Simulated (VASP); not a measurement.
# ZnAg (Pm-3m) in VASP: further runs

The runs below take ZnAg through relaxation of the atoms, with r2SCAN.

All numbers are computed with VASP 6.6.1; they aren't measurements. Logs are shortened: lines on timing, memory, paths and dates and some standing lists are left out, and cuts for length are marked.

## 1. The cell of the first run

The structure is cubic, space group Pm-3m (No. 221). Conventional cell: a = 3.182 Å, b = 3.182 Å, c = 3.182 Å, α = 90.00°, β = 90.00°, γ = 90.00°. Zn (site symmetry m-3m) has 8 Ag at 2.76 Å and 6 Zn at 3.18 Å within 3.6 Å. Ag (site symmetry m-3m) has 8 Zn at 2.76 Å and 6 Ag at 3.18 Å within 3.6 Å.

## 2. Relaxation of the atoms, r2SCAN

The input, POSCAR:

```
ZnAg
1.0
    3.1822531000      0.0000000000      0.0000000000
    0.0000000000      3.1822531000      0.0000000000
    0.0000000000      0.0000000000      3.1822531000
Zn Ag
1 1
Direct
    0.5000000000      0.5000000000      0.5000000000
    0.0000000000      0.0000000000      0.0000000000
```

The input, INCAR.step1:

```
SYSTEM = ZnAg
ALGO = Normal
EDIFF = 1E-4
ENCUT = 520
GGA = PE
ISMEAR = -1
LASPH = .True.
LCHARG = .False.
LREAL = .False.
LWAVE = .True.
NELM = 60
PREC = Accurate
SIGMA = 0.1
```

The input, INCAR.step2:

```
SYSTEM = ZnAg
ALGO = Normal
EDIFF = 1E-7
EDIFFG = -0.01
ENCUT = 520
IBRION = 2
ISIF = 2
ISMEAR = -1
ISTART = 1
LASPH = .True.
LCHARG = .False.
LMIXTAU = .True.
LREAL = .False.
LWAVE = .False.
METAGGA = R2SCAN
NELM = 60
NSW = 50
PREC = Accurate
SIGMA = 0.1
```

The input, KPOINTS:

```
k-points
0
Gamma
  11 11 11
  0 0 0
```

Potentials or basis: VASP PAW PBE potentials, release 64 (Zn, Ag).

Run with:

```
$ cat potpaw_PBE.64/Zn/POTCAR potpaw_PBE.64/Ag/POTCAR > POTCAR
$ cp INCAR.step1 INCAR
$ mpirun -np 1 vasp_std > vasp.out
$ cp INCAR.step2 INCAR
$ mpirun -np 1 vasp_std > vasp.out
```

OUTCAR:

```text
SYSTEM = ZnAg
   EDIFF = 1E-7
   EDIFFG = -0.01
   ENCUT = 520
   IBRION = 2
   ISIF = 2
   ISMEAR = -1
   ISTART = 1
   LASPH = .True.
   LREAL = .False.
   METAGGA = R2SCAN
   NELM = 60
   NSW = 50
   PREC = Accurate

 ion  position               nearest neighbor table
   1  0.500  0.500  0.500-   2 2.76   2 2.76   2 2.76   2 2.76   2 2.76   2 2.76   2 2.76   2 2.76

   2  0.000  0.000  0.000-   1 2.76   1 2.76   1 2.76   1 2.76   1 2.76   1 2.76   1 2.76   1 2.76

  LATTYP: Found a simple cubic cell.
 ALAT       =     3.1822531000

  Lattice vectors:

 A1 = (   3.1822531000,   0.0000000000,   0.0000000000)
 A2 = (   0.0000000000,   3.1822531000,   0.0000000000)
 A3 = (   0.0000000000,   0.0000000000,   3.1822531000)

Analysis of symmetry for initial positions (statically):
=====================================================================
 Subroutine PRICEL returns:
 Original cell was already a primitive cell.

 Routine SETGRP: Setting up the symmetry group for a
 simple cubic supercell.

 Subroutine GETGRP returns: Found 48 space group operations
 (whereof 48 operations were pure point group operations)
 out of a pool of 48 trial point group operations.

The static configuration has the point symmetry O_h .

Analysis of symmetry for dynamics (positions and initial velocities):
=====================================================================
 Subroutine PRICEL returns:
 Original cell was already a primitive cell.

 Routine SETGRP: Setting up the symmetry group for a
 simple cubic supercell.

 Subroutine GETGRP returns: Found 48 space group operations
 (whereof 48 operations were pure point group operations)
 out of a pool of 48 trial point group operations.

The dynamic configuration has the point symmetry O_h .

 Subroutine INISYM returns: Found 48 space group operations
 (whereof 48 operations are pure point group operations),
 and found     1 'primitive' translations

----------------------------------------------------------------------------------------

                                     Primitive cell

  volume of cell :      32.2258

  direct lattice vectors                    reciprocal lattice vectors
     3.182253100  0.000000000  0.000000000     0.314242761  0.000000000  0.000000000
     0.000000000  3.182253100  0.000000000     0.000000000  0.314242761  0.000000000
     0.000000000  0.000000000  3.182253100     0.000000000  0.000000000  0.314242761

  length of vectors
     3.182253100  3.182253100  3.182253100     0.314242761  0.314242761  0.314242761

  position of ions in fractional coordinates (direct lattice)
     0.500000000  0.500000000  0.500000000
     0.000000000  0.000000000  0.000000000

  ion indices of the primitive-cell ions
   primitive index   ion index
                 1           1
                 2           2

----------------------------------------------------------------------------------------

 KPOINTS: k-points

Automatic generation of k-mesh.
 Grid dimensions read from file:
 generate k-points for:   11   11   11

 Generating k-lattice:

  Cartesian coordinates                     Fractional coordinates (reciprocal lattice)
     0.028567524  0.000000000  0.000000000     0.090909091  0.000000000  0.000000000
     0.000000000  0.028567524  0.000000000     0.000000000  0.090909091  0.000000000
     0.000000000  0.000000000  0.028567524     0.000000000  0.000000000  0.090909091

  Length of vectors
     0.028567524  0.028567524  0.028567524

  Shift w.r.t. Gamma in fractional coordinates (k-lattice)
     0.000000000  0.000000000  0.000000000

 Subroutine IBZKPT returns following result:
 ===========================================

 Found     56 irreducible k-points:

 Following reciprocal coordinates:
            Coordinates               Weight
  0.000000  0.000000  0.000000      1.000000
  0.090909  0.000000  0.000000      6.000000
  0.181818  0.000000  0.000000      6.000000
  0.272727  0.000000  0.000000      6.000000
  0.363636  0.000000  0.000000      6.000000
  0.454545  0.000000  0.000000      6.000000
[... 16 lines left out ...]
  0.181818  0.090909  0.090909     24.000000
  0.272727  0.090909  0.090909     24.000000
 [... further k-points ...]
   k-points           NKPTS =     56   k-points in BZ     NKDIM =     56   number of bands    NBANDS=     15
   number of dos      NEDOS =    301   number of ions     NIONS =      2
   total plane-waves  NPLWV =  13824
   dimension x,y,z NGX =    24 NGY =   24 NGZ =   24
   dimension x,y,z NGXF=    48 NGYF=   48 NGZF=   48
   ions per type =               1   1
   NGX,Y,Z   is equivalent  to a cutoff of  12.54, 12.54, 12.54 a.u.
   NGXF,Y,Z  is equivalent  to a cutoff of  25.08, 25.08, 25.08 a.u.
 SYSTEM =  ZnAg
   PREC   = accura    normal or accurate (medium, high low for compatibility)
   ISTART =      1    job   : 0-new  1-cont  2-samecut
   ICHARG =      0    charge: 1-file 2-atom 10-const
   ISPIN  =      1    spin polarized calculation?
   LNONCOLLINEAR =      F non collinear calculations
   LSORBIT =      F    spin-orbit coupling
   LASPH  =      T    aspherical Exc in radial PAW
   ENCUT  =  520.0 eV  38.22 Ry    6.18 a.u.   5.92  5.92  5.92*2*pi/ulx,y,z
   NELM   =     60;   NELMIN=  2; NELMDL=  0     # of ELM steps
   EDIFF  = 0.1E-06   stopping-criterion for ELM
   LREAL  =      F    real-space projection
   EDIFFG = -.1E-01   stopping-criterion for IOM
   NSW    =     50    number of steps for IOM
   IBRION =      2    ionic relax: 0-MD 1-quasi-New 2-CG
   NFREE  =      1    steps in history (QN), initial steepest desc. (CG)
   ISIF   =      2    stress and relaxation
   ISYM   =      2    0-nonsym 1-usesym 2-fastsym
   POTIM  = 0.5000    time-step for ionic-motion
   TEBEG  =    0.0;   TEEND  =   0.0 temperature during run
   PSTRESS=    0.0 pullay stress
   NELECT =      23.0000    total number of electrons
   NUPDOWN=      -1.0000    fix difference up-down
   EMIN   =  10.00;   EMAX   =-10.00  energy-range for DOS
   EFERMI =   0.00;   METHOD = LEGACY
   ISMEAR =    -1;   SIGMA  =   0.10  broadening in eV -4-tet -1-fermi 0-gaus
   EFERMI_NEDOS =   21; number of points for ismear=-14 and -15
   IALGO  =     38    algorithm
   IMIX   =      4    mixing-type and parameters
     AMIX     =   0.40;   BMIX     =  1.00
     AMIX_MAG =   1.60;   BMIX_MAG =  1.00
  volume/ion in A,a.u.               =      16.11       108.74
  Fermi-wavevector in a.u.,A,eV,Ry     =   1.463017  2.764701 29.122167  2.140419
  Thomas-Fermi vector in A             =   2.579162
   LORBIT       =      0    0 simple, 1 ext, 2 COOP (PROOUT), +10 PAW based schemes
   METAGGA = R2SCAN    functional components
   LHFCALC =     F    Hartree Fock is set to
   AEXX    =    0.0000 exact exchange contribution
   IVDW    =     0    specifies the selected vdW correction
   LEPSILON=     F    determine dielectric tensor
   LRPA    =     F    only Hartree local field effects (RPA)
 conjugate gradient relaxation of ions
 non-spin polarized calculation
  energy-cutoff  :      520.00
  volume of cell :       32.23
 maximum number of plane-waves:       895
 NGX is ok and might be reduce to    24
   NGX = 11   NGY = 11   NGZ = 11

 number of electron      23.0000033 magnetization

 Free energy of the ion-electron system (eV)
  ---------------------------------------------------
  ext. energy  EPLUGINS =         0.00000000
  ---------------------------------------------------
  free energy    TOTEN  =       -30.31760338 eV

  energy without entropy =      -30.30229300  energy(sigma->0) =      -30.30994819

 E-fermi :   5.9611     XC(G=0): -12.9083

 val. band max:        5.9405496751   @ k =   0.4545   0.4545   0.2727
 cond. band min:       6.2794156403   @ k =   0.4545   0.3636   0.2727
 fundamental gap:      0.3388659653
 Fermi energy:         5.9611253353

 k-point     1 :       0.0000    0.0000    0.0000
  band No.  band energies     occupation
      1      -3.6170      2.00000
      2      -2.2006      2.00000
      3      -2.2006      2.00000
      4      -1.6328      2.00000
      5      -1.6328      2.00000
      6      -1.6328      2.00000
      7       0.3126      2.00000
      8       0.3126      2.00000
      9       1.4482      2.00000
     10       1.4482      2.00000
     11       1.4482      2.00000
     12      11.6113      0.00000
     13      11.6113      0.00000
     14      11.6113      0.00000
     15      16.6637      0.00000

 k-point     2 :       0.0909    0.0000    0.0000
  band No.  band energies     occupation
      1      -3.4776      2.00000
      2      -2.1769      2.00000
      3      -2.1657      2.00000
      4      -1.6355      2.00000
      5      -1.6355      2.00000
      6      -1.6233      2.00000
      7       0.2969      2.00000
      8       0.3449      2.00000
      9       1.3803      2.00000
     10       1.3803      2.00000
     11       1.4393      2.00000
     12      10.4774      0.00000
     13      11.8404      0.00000
     14      11.8404      0.00000
     15      16.8725      0.00000

 k-point     3 :       0.1818    0.0000    0.0000
  band No.  band energies     occupation
      1      -3.0711      2.00000
      2      -2.1112      2.00000
      3      -2.0681      2.00000
      4      -1.6423      2.00000
      5      -1.6423      2.00000
      6      -1.5973      2.00000
      7       0.2528      2.00000
      8       0.4346      2.00000
      9       1.2050      2.00000
     10       1.2050      2.00000
     11       1.4150      2.00000
     12       8.4282      0.00000
     13      12.4989      0.00000
     14      12.4989      0.00000
     15      17.0234      0.00000
[... 343 lines left out ...]
 k-point    23 :       0.1818    0.0909    0.0909
  band No.  band energies     occupation
      1      -2.8237      2.00000
      2      -2.0600      2.00000
      3      -2.0219      2.00000
      4      -1.6732      2.00000
      5      -1.6657      2.00000
      6      -1.5605      2.00000
      7       0.3161      2.00000
      8       0.4438      2.00000
      9       1.0882      2.00000
     10       1.1755      2.00000
     11       1.3583      2.00000
     12       8.7904      0.00000
     13      11.4091      0.00000
     14      11.4771      0.00000
     15      18.4456      0.00000

 k-point    24 :       0.2727    0.0909    0.0909
  band No.  band energies     occupation
      1      -2.2919      2.00000
      2      -1.9832      2.00000
      3      -1.8793      2.00000
      4      -1.6780      2.00000
      5      -1.6434      2.00000
      6      -1.5261      2.00000
      7       0.2766      2.00000
      8       0.5414      2.00000
      9       0.9506      2.00000
     10       0.9968      2.00000
     11       1.3426      2.00000
     12       6.7149      0.00107
     13      12.2346      0.00000
     14      12.3770      0.00000
     15      18.4122      0.00000

 [... further k-points ...]
[... 5 lines left out ...]
  --------------------------------------------------------------------------------------
  -------------------------------------------------------------------------------------
  Total       -0.7419671     -0.7419671     -0.7419671     -0.0000000     -0.0000000      0.0000000
  in kB      -36.8885071    -36.8885071    -36.8885071     -0.0000000     -0.0000000      0.0000000
  external PRESSURE =     -36.8885071 kB  Pullay stress =       0.0000000 kB

 VOLUME and BASIS-vectors are now :
 -----------------------------------------------------------------------------
  energy-cutoff  :      520.00
  volume of cell :       32.23
      direct lattice vectors                 reciprocal lattice vectors
     3.182253100  0.000000000  0.000000000     0.314242761  0.000000000  0.000000000
     0.000000000  3.182253100  0.000000000     0.000000000  0.314242761  0.000000000
     0.000000000  0.000000000  3.182253100     0.000000000  0.000000000  0.314242761

 POSITION                                       TOTAL-FORCE (eV/Angst)
 -----------------------------------------------------------------------------------
      1.59113      1.59113      1.59113         0.000000      0.000000      0.000000
      0.00000      0.00000      0.00000         0.000000      0.000000      0.000000
 -----------------------------------------------------------------------------------
    total drift:                                0.000000      0.000000     -0.000000

  FREE ENERGIE OF THE ION-ELECTRON SYSTEM (eV)
  ---------------------------------------------------
  free  energy   TOTEN  =       -30.3176033812 eV

  energy  without entropy=      -30.3022929988  energy(sigma->0) =      -30.30994819

 reached required accuracy - stopping structural energy minimisation
```

It took 2 min on 1 thread of Oxide Virtual Turin-like, shared host; peak memory 0.13 GiB.

Results:

```
Free energy             : -30.3176 eV
Pressure after relaxing : -3.7 GPa
Band gap on the k mesh  : zero (an odd number of electrons rules out a gap without spin polarisation)
```

Final structure:
```
Zn Ag
1.0
     3.18225    0.00000    0.00000
     0.00000    3.18225    0.00000
     0.00000    0.00000    3.18225
Zn Ag
1 1
Direct
  0.50000 0.50000 0.50000
  0.00000 0.00000 0.00000
```

Levels at points of the mesh, in eV from the Fermi level:
```csv
k point,band 9,band 10,band 11,band 12,band 13,band 14
"(0.00, 0.00, 0.00)",-4.51,-4.51,-4.51,5.65,5.65,5.65
```

Caveat: the relaxation stopped at its first step, so nothing moved; the PAW data sets were made with another functional, which shifts forces and pressure a little.

## 3. Relaxation of the atoms, r2SCAN

This run uses another cell than the first one, of 16.42 Å³/atom.

The input, POSCAR:

```
ZnAg
1.0
    3.2025227800      0.0000000000      0.0000000000
    0.0000000000      3.2025227800      0.0000000000
    0.0000000000      0.0000000000      3.2025227800
Zn Ag
1 1
Direct
    0.5000000000      0.5000000000      0.5000000000
    0.0000000000      0.0000000000      0.0000000000
```

The input, INCAR.step1:

```
PREC = Accurate
ENCUT = 520
ISMEAR = -1
SIGMA = 0.1
LREAL = False
LASPH = True
NELM = 60
GGA = PE
ALGO = Normal
EDIFF = 1E-4
LWAVE = True
LCHARG = False
```

The input, INCAR.step2:

```
PREC = Accurate
ENCUT = 520
EDIFF = 1E-6
ISMEAR = -1
SIGMA = 0.1
LREAL = False
LASPH = True
NELM = 60
ALGO = Normal
ISIF = 2
LWAVE = False
LCHARG = False
METAGGA = R2SCAN
LMIXTAU = True
IBRION = 2
NSW = 50
EDIFFG = -0.01
ISTART = 1
```

The input, KPOINTS:

```
regular mesh
0
Gamma
  11 11 11
```

Potentials or basis: VASP PAW PBE potentials, release 64 (Zn, Ag).

Run with:

```
$ cat potpaw_PBE.64/Zn/POTCAR potpaw_PBE.64/Ag/POTCAR > POTCAR
$ cp INCAR.step1 INCAR
$ mpirun -np 1 vasp_std > vasp.out
$ cp INCAR.step2 INCAR
$ mpirun -np 1 vasp_std > vasp.out
```

Run time: 71 s. Hardware: 1 thread of Oxide Virtual Turin-like, shared host; peak memory 0.13 GiB.

It converged, with:

- Free energy: -30.3001 eV
- Pressure after relaxing: -5.3 GPa
- Band gap on the k mesh: zero (an odd number of electrons rules out a gap without spin polarisation)

Final structure:
```
Zn Ag
1.0
     3.20252    0.00000    0.00000
     0.00000    3.20252    0.00000
     0.00000    0.00000    3.20252
Zn Ag
1 1
Direct
  0.50000 0.50000 0.50000
  0.00000 0.00000 0.00000
```

Levels at points of the mesh, in eV from the Fermi level:
| k point | band 8 | band 9 | band 10 | band 11 | band 12 | band 13 | band 14 | band 15 |
| --- | --- | --- | --- | --- | --- | --- | --- | --- |
| (0.00, 0.00, 0.00) | -5.59 | -4.48 | -4.48 | -4.48 | 5.60 | 5.60 | 5.60 | 10.44 |

Caveat: the relaxation stopped at its first step, so nothing moved; the PAW data sets were made with another functional, which shifts forces and pressure a little.

The gap in the log of VASP goes by the Fermi energy; the results here count the filled bands.